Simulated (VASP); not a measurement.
# LiAg8Cl8 (a cell with a defect) in VASP: notebook

Runs on LiAg8Cl8 (a cell with a defect). Level: PBE+D3(BJ). Tasks: single point.

All numbers are computed with VASP 6.6.1; they aren't measurements. Logs are shortened: lines on timing, memory, paths and dates and some standing lists are left out, and cuts for length are marked.

## (1) Starting point

The cell holds a defect, 17 atoms: a = 7.571 Å, b = 7.571 Å, c = 7.571 Å, α = 60.00°, β = 60.00°, γ = 60.00°.

## (2) Single point, PBE+D3(BJ)

Input file INCAR:

```
PREC = Accurate
ENCUT = 520
EDIFF = 1E-7
ISMEAR = -1
SIGMA = 0.05
LREAL = Auto
LASPH = True
NELM = 100
ALGO = Fast
ISIF = 2
LWAVE = False
LCHARG = True
GGA = PE
IVDW = 12
LELF = True
LVHAR = True
NBANDS = 88
NELECT = 146.0
```

Input file KPOINTS:

```
Automatic mesh
0
Gamma
  2 2 2
```

Input file POSCAR:

```
LiAg8Cl8
1.0
    0.0000000000      5.3537000000      5.3537000000
    5.3537000000      0.0000000000      5.3537000000
    5.3537000000      5.3537000000      0.0000000000
Ag Cl Li
8 8 1
Direct
    0.1644376786      0.2703270635      0.2371537441
    0.3010067804      0.2114051964      0.7006556213
    0.3278106730      0.7317742869      0.1936978165
    0.2082485010      0.7725498254      0.7776117451
    0.7229579543      0.2840278686      0.3430524684
    0.7629583279      0.2673011189      0.7011879635
    0.7896594878      0.6903263164      0.2456245214
    0.6990959523      0.7676653529      0.8012869604
    0.0066963035      0.0207053066      0.0619478118
    0.0259726918     -0.0377028971      0.5331172834
   -0.0127201748      0.4388180137     -0.0162878010
    0.0444085399      0.5570446607      0.4359134804
    0.4583839214      0.0714739339     -0.0294469246
    0.5235164466     -0.0460522629      0.4973102714
    0.4896333377      0.4789678167      0.0123932981
    0.5113846499      0.5643013243      0.5050152231
    0.6452640230      0.0921325438      0.1456469358
```

Potentials or basis: VASP PAW PBE potentials, release 64 (Ag, Cl, Li_sv).

On the command line:

```console
> cat potpaw_PBE.64/Ag/POTCAR potpaw_PBE.64/Cl/POTCAR potpaw_PBE.64/Li_sv/POTCAR > POTCAR
> mpirun -np 1 vasp_std > vasp.out
```

OUTCAR:

```text
PREC = Accurate
   ENCUT = 520
   EDIFF = 1E-7
   ISMEAR = -1
   LREAL = Auto
   LASPH = True
   NELM = 100
   ISIF = 2
   GGA = PE
   IVDW = 12
   NELECT = 146.0
 IVDW          = 12

 ion  position               nearest neighbor table
   1  0.164  0.270  0.237-  11 2.35  10 2.54  13 2.55  12 2.78  15 2.91   5 2.98  17 3.01   7 3.03
                             6 3.30
   2  0.301  0.211  0.701-  13 2.39  14 2.48   9 2.78  11 2.78  12 2.86   5 3.08  16 3.13   8 3.25
                             4 3.44
   3  0.328  0.732  0.194-  15 2.38  12 2.49   9 2.57  13 2.64  16 2.76   8 2.90  10 3.08   5 3.34
                             4 3.53   7 3.55
   4  0.208  0.773  0.778-  10 2.30  16 2.63  14 2.72  15 2.78   9 2.90  11 3.05   7 3.39   2 3.44
                             3 3.53   6 3.59
   5  0.723  0.284  0.343-  16 2.41  11 2.55  10 2.73   6 2.81   9 2.92  17 2.93   1 2.98  14 3.00
                             7 3.03   2 3.08  15 3.11   3 3.34
   6  0.763  0.267  0.701-  16 2.47  10 2.59  13 2.71  17 2.76   5 2.81  15 2.83  12 3.06   1 3.30
                             7 3.33   4 3.59
   7  0.790  0.690  0.246-  16 2.28  12 2.49  17 2.49  14 2.76  11 2.79   1 3.03   5 3.03   9 3.04
                             6 3.33   4 3.39   8 3.47   3 3.55
   8  0.699  0.768  0.801-  13 2.58  14 2.64  11 2.65  15 2.70  10 2.84   3 2.90   2 3.25   7 3.47

   9  0.007  0.021  0.062-  17 2.30   3 2.57   2 2.78   4 2.90   5 2.92   7 3.04
  10  0.026  0.962  0.533-   4 2.30   1 2.54   6 2.59   5 2.73   8 2.84   3 3.08
  11  0.987  0.439  0.984-   1 2.35   5 2.55   8 2.65   2 2.78   7 2.79   4 3.05
  12  0.044  0.557  0.436-   7 2.49   3 2.49   1 2.78   2 2.86   6 3.06
  13  0.458  0.071  0.971-   2 2.39  17 2.47   1 2.55   8 2.58   3 2.64   6 2.71
  14  0.524  0.954  0.497-  17 2.18   2 2.48   8 2.64   4 2.72   7 2.76   5 3.00
  15  0.490  0.479  0.012-   3 2.38  17 2.40   8 2.70   4 2.78   6 2.83   1 2.91   5 3.11
  16  0.511  0.564  0.505-   7 2.28   5 2.41   6 2.47   4 2.63   3 2.76   2 3.13
  17  0.645  0.092  0.146-  14 2.18   9 2.30  15 2.40  13 2.47   7 2.49   6 2.76   5 2.93   1 3.01

  LATTYP: Found a face centered cubic cell.
 ALAT       =    10.7074000000

  Lattice vectors:

 A1 = (   0.0000000000,   5.3537000000,   5.3537000000)
 A2 = (   5.3537000000,   0.0000000000,   5.3537000000)
 A3 = (   5.3537000000,   5.3537000000,   0.0000000000)

Analysis of symmetry for initial positions (statically):
=====================================================================
 Subroutine PRICEL returns:
 Original cell was already a primitive cell.

 Routine SETGRP: Setting up the symmetry group for a
 face centered cubic supercell.

 Subroutine GETGRP returns: Found  1 space group operations
 (whereof  1 operations were pure point group operations)
 out of a pool of 48 trial point group operations.

The static configuration has the point symmetry C_1 .

Analysis of symmetry for dynamics (positions and initial velocities):
=====================================================================
 Subroutine PRICEL returns:
 Original cell was already a primitive cell.

 Routine SETGRP: Setting up the symmetry group for a
 face centered cubic supercell.

 Subroutine GETGRP returns: Found  1 space group operations
 (whereof  1 operations were pure point group operations)
 out of a pool of 48 trial point group operations.

The dynamic configuration has the point symmetry C_1 .

 Subroutine INISYM returns: Found  1 space group operations
 (whereof  1 operations are pure point group operations),
 and found     1 'primitive' translations

----------------------------------------------------------------------------------------

                                     Primitive cell

  volume of cell :     306.8966

  direct lattice vectors                    reciprocal lattice vectors
     0.000000000  5.353700000  5.353700000    -0.093393354  0.093393354  0.093393354
     5.353700000  0.000000000  5.353700000     0.093393354 -0.093393354  0.093393354
     5.353700000  5.353700000  0.000000000     0.093393354  0.093393354 -0.093393354

  length of vectors
     7.571275149  7.571275149  7.571275149     0.161762034  0.161762034  0.161762034

  position of ions in fractional coordinates (direct lattice)
     0.164437679  0.270327063  0.237153744
     0.301006780  0.211405196  0.700655621
     0.327810673  0.731774287  0.193697816
     0.208248501  0.772549825  0.777611745
     0.722957954  0.284027869  0.343052468
     0.762958328  0.267301119  0.701187963
[... 9 lines left out ...]
     0.511384650  0.564301324  0.505015223
     0.645264023  0.092132544  0.145646936

  ion indices of the primitive-cell ions
   primitive index   ion index
                 1           1
                 2           2
                 3           3
                 4           4
                 5           5
                 6           6
[... 9 lines left out ...]
                16          16
                17          17

----------------------------------------------------------------------------------------

 KPOINTS: Automatic mesh

Automatic generation of k-mesh.
 Grid dimensions read from file:
 generate k-points for:    2    2    2

 Generating k-lattice:

  Cartesian coordinates                     Fractional coordinates (reciprocal lattice)
    -0.046696677  0.046696677  0.046696677     0.500000000  0.000000000  0.000000000
     0.046696677 -0.046696677  0.046696677     0.000000000  0.500000000  0.000000000
     0.046696677  0.046696677 -0.046696677     0.000000000  0.000000000  0.500000000

  Length of vectors
     0.080881017  0.080881017  0.080881017

  Shift w.r.t. Gamma in fractional coordinates (k-lattice)
     0.000000000  0.000000000  0.000000000

 Subroutine IBZKPT returns following result:
 ===========================================

 Found      8 irreducible k-points:

 Following reciprocal coordinates:
            Coordinates               Weight
  0.000000  0.000000  0.000000      1.000000
  0.500000  0.000000  0.000000      1.000000
  0.000000  0.500000  0.000000      1.000000
  0.000000  0.000000  0.500000      1.000000
  0.500000  0.500000  0.500000      1.000000
  0.500000  0.500000  0.000000      1.000000
  0.000000  0.500000  0.500000      1.000000
  0.500000  0.000000  0.500000      1.000000
   k-points           NKPTS =      8   k-points in BZ     NKDIM =      8   number of bands    NBANDS=     88
   number of dos      NEDOS =    301   number of ions     NIONS =     17
   total plane-waves  NPLWV = 175616
   dimension x,y,z NGX =    56 NGY =   56 NGZ =   56
   dimension x,y,z NGXF=   112 NGYF=  112 NGZF=  112
   ions per type =               8   8   1
   NGX,Y,Z   is equivalent  to a cutoff of  12.30, 12.30, 12.30 a.u.
   NGXF,Y,Z  is equivalent  to a cutoff of  24.59, 24.59, 24.59 a.u.
 SYSTEM =  unknown system
   PREC   = accura    normal or accurate (medium, high low for compatibility)
   ISTART =      0    job   : 0-new  1-cont  2-samecut
   ICHARG =      2    charge: 1-file 2-atom 10-const
   ISPIN  =      1    spin polarized calculation?
   LNONCOLLINEAR =      F non collinear calculations
   LSORBIT =      F    spin-orbit coupling
   LASPH  =      T    aspherical Exc in radial PAW
   ENCUT  =  520.0 eV  38.22 Ry    6.18 a.u.  14.08 14.08 14.08*2*pi/ulx,y,z
   NELM   =    100;   NELMIN=  2; NELMDL= -5     # of ELM steps
   EDIFF  = 0.1E-06   stopping-criterion for ELM
   LREAL  =      T    real-space projection
   EDIFFG = 0.1E-05   stopping-criterion for IOM
   NSW    =      0    number of steps for IOM
   IBRION =     -1    ionic relax: 0-MD 1-quasi-New 2-CG
   NFREE  =      0    steps in history (QN), initial steepest desc. (CG)
   ISIF   =      2    stress and relaxation
   ISYM   =      2    0-nonsym 1-usesym 2-fastsym
   POTIM  = 0.5000    time-step for ionic-motion
   TEBEG  =    0.0;   TEEND  =   0.0 temperature during run
   PSTRESS=    0.0 pullay stress
   NELECT =     146.0000    total number of electrons
   NUPDOWN=      -1.0000    fix difference up-down
   EMIN   =  10.00;   EMAX   =-10.00  energy-range for DOS
   EFERMI =   0.00;   METHOD = LEGACY
   ISMEAR =    -1;   SIGMA  =   0.05  broadening in eV -4-tet -1-fermi 0-gaus
   EFERMI_NEDOS =   21; number of points for ismear=-14 and -15
   IALGO  =     68    algorithm
   IMIX   =      4    mixing-type and parameters
     AMIX     =   0.40;   BMIX     =  1.00
     AMIX_MAG =   1.60;   BMIX_MAG =  1.00
  volume/ion in A,a.u.               =      18.05       121.83
  Fermi-wavevector in a.u.,A,eV,Ry     =   1.277993  2.415056 22.221929  1.633266
  Thomas-Fermi vector in A             =   2.410561
   LORBIT       =      0    0 simple, 1 ext, 2 COOP (PROOUT), +10 PAW based schemes
   GGA     = PE    functional components
   LHFCALC =     F    Hartree Fock is set to
   AEXX    =    0.0000 exact exchange contribution
   IVDW    =    12    specifies the selected vdW correction
   LEPSILON=     F    determine dielectric tensor
   LRPA    =     F    only Hartree local field effects (RPA)
 non-spin polarized calculation
 RMM-DIIS sequential band-by-band and
  energy-cutoff  :      520.00
  volume of cell :      306.90
 maximum number of plane-waves:      8363
   NGX = 29   NGY = 29   NGZ = 29

 number of electron     146.0000000 magnetization

 Free energy of the ion-electron system (eV)
  ---------------------------------------------------
  ext. energy  EPLUGINS =         0.00000000
  ---------------------------------------------------
  free energy    TOTEN  =       -48.45627690 eV

  energy without entropy =      -48.45619444  energy(sigma->0) =      -48.45623567

 E-fermi :   5.6923     XC(G=0): -10.5821

 val. band max:        5.2465679995   @ k =   0.0000   0.0000   0.0000
 cond. band min:       6.0922242245   @ k =   0.0000   0.0000   0.0000
 fundamental gap:      0.8456562250
 Fermi energy:         5.6922983929

 k-point     1 :       0.0000    0.0000    0.0000
  band No.  band energies     occupation
      1     -39.8073      2.00000
      2     -10.8096      2.00000
      3     -10.4647      2.00000
      4     -10.1376      2.00000
      5      -9.9726      2.00000
      6      -9.8941      2.00000
[... 77 lines left out ...]
     84      11.9069      0.00000
     85      11.9791      0.00000

 k-point     2 :       0.5000    0.0000    0.0000
  band No.  band energies     occupation
      1     -39.8072      2.00000
      2     -10.7309      2.00000
      3     -10.4705      2.00000
      4     -10.1957      2.00000
      5      -9.9974      2.00000
      6      -9.9017      2.00000
[... 517 lines left out ...]
     84      11.4090      0.00000
     85      11.6892      0.00000

 k-point     8 :       0.5000    0.0000    0.5000
  band No.  band energies     occupation
      1     -39.8072      2.00000
      2     -10.7008      2.00000
      3     -10.5072      2.00000
      4     -10.1193      2.00000
      5     -10.0418      2.00000
      6      -9.9260      2.00000
[... 77 lines left out ...]
     84      11.5074      0.00000
     85      11.8882      0.00000
 [bands above 85 left out]

------------------------ aborting loop because EDIFF is reached ----------------------------------------

 Edisp (eV)   -6.37129

 E8    (eV) :    -2.5482

  FORCE on cell =-STRESS in cart. coord.  units (eV):
  Direction    XX          YY          ZZ          XY          YZ          ZX
  --------------------------------------------------------------------------------------
  -------------------------------------------------------------------------------------
  Total       8.10506     8.82656     6.94205    -0.29338    -1.22885     1.40595
  in kB      42.31311    46.07973    36.24150    -1.53161    -6.41530     7.33988
  external pressure =       41.54 kB  Pullay stress =        0.00 kB

 VOLUME and BASIS-vectors are now :
 -----------------------------------------------------------------------------
  energy-cutoff  :      520.00
  volume of cell :      306.90
      direct lattice vectors                 reciprocal lattice vectors
     0.000000000  5.353700000  5.353700000    -0.093393354  0.093393354  0.093393354
     5.353700000  0.000000000  5.353700000     0.093393354 -0.093393354  0.093393354
     5.353700000  5.353700000  0.000000000     0.093393354  0.093393354 -0.093393354

 POSITION                                       TOTAL-FORCE (eV/Angst)
 -----------------------------------------------------------------------------------
      2.71690      2.15000      2.32760         0.927093      1.247855      0.412746
      4.88290      5.36260      2.74330         0.072869     -1.536751      0.090893
      4.95470      2.79200      5.67270         0.879411      0.486676      0.433744
      8.29910      5.27800      5.25090         0.706707      1.526157     -0.461192
      3.35720      5.70710      5.39110        -0.809752     -0.239777     -0.844761
      5.18500      7.83860      5.51570         0.106301      0.943888      0.395794
[... 9 lines left out ...]
      5.72480      5.44150      5.75890         0.821841     -0.952879     -2.143851
      1.27300      4.23430      3.94780         0.214359     -0.486246      0.484032
 -----------------------------------------------------------------------------------
    total drift:                               -0.002902     -0.003333     -0.000146

  FREE ENERGIE OF THE ION-ELECTRON SYSTEM (eV)
  ---------------------------------------------------
  free  energy   TOTEN  =       -54.8275713513 eV

  energy  without entropy=      -54.8274888894  energy(sigma->0) =      -54.82753012
```

Run time: 9.4 min. Hardware: 1 thread of Intel Xeon 6975P-C (Granite Rapids), shared host; peak memory 0.48 GiB.

What came out:

| Item | Value |
| --- | --- |
| Free energy | -54.8276 eV |
| Largest force | 2.486 eV/Å |
| Band gap on the k mesh | 0.85 eV, direct |
| Dispersion energy per atom | -0.375 eV |

Forces in eV/Å, atoms in the order of the input:
```
Ag   0.927  1.248  0.413
Ag   0.073 -1.537  0.091
Ag   0.879  0.487  0.434
Ag   0.707  1.526 -0.461
Ag  -0.810 -0.240 -0.845
Ag   0.106  0.944  0.396
Ag  -1.154 -0.094  1.837
Ag  -0.557  0.308  0.204
Cl  -0.782 -1.061 -0.999
Cl  -0.030 -0.975 -0.446
Cl   0.341 -1.930  1.380
Cl   0.096  1.189 -1.144
Cl   0.077  1.672  0.507
Cl   0.567 -0.016  0.581
Cl  -1.476 -0.082 -0.288
Cl   0.822 -0.953 -2.144
Li   0.214 -0.486  0.484
```

Levels at points of the mesh, in eV from the valence-band top:
| k point | band 69 | band 70 | band 71 | band 72 | band 73 | band 74 | band 75 | band 76 | band 77 | band 78 |
| --- | --- | --- | --- | --- | --- | --- | --- | --- | --- | --- |
| (0.00, 0.00, 0.00) | -0.39 | -0.34 | -0.23 | -0.15 | 0.00 | 0.85 | 2.60 | 2.79 | 2.88 | 3.64 |
| (0.50, 0.00, 0.00) | -0.65 | -0.48 | -0.39 | -0.33 | -0.17 | 2.29 | 2.73 | 3.42 | 3.62 | 4.05 |
| (0.00, 0.50, 0.00) | -0.63 | -0.49 | -0.45 | -0.40 | -0.24 | 2.57 | 2.70 | 3.49 | 3.95 | 4.26 |
| (0.00, 0.00, 0.50) | -0.65 | -0.55 | -0.42 | -0.27 | -0.19 | 2.47 | 2.60 | 3.50 | 3.56 | 4.05 |
| (0.50, 0.50, 0.50) | -0.66 | -0.57 | -0.46 | -0.42 | -0.31 | 2.50 | 2.96 | 3.40 | 3.90 | 3.96 |
| (0.50, 0.50, 0.00) | -0.76 | -0.46 | -0.32 | -0.14 | -0.06 | 2.91 | 2.94 | 3.79 | 3.94 | 4.15 |
| (0.00, 0.50, 0.50) | -0.62 | -0.57 | -0.29 | -0.15 | -0.10 | 3.04 | 3.60 | 3.66 | 3.95 | 4.16 |
| (0.50, 0.00, 0.50) | -0.73 | -0.41 | -0.33 | -0.16 | -0.01 | 2.89 | 3.05 | 3.32 | 3.76 | 4.24 |

Caveat: the k mesh is coarse (spacing up to 0.51 Å⁻¹), so the values aren't converged; the cell carries a net charge on a neutralising background, which shifts energy and pressure; the cell is charged against a uniform background, so pressure and absolute levels hang on convention; the cutoff is under 1.25 times the usual one of these potentials, so pressure, stress and relaxed cells hold a basis-set (Pulay) error.

(Part 1 of 2 ends here.)
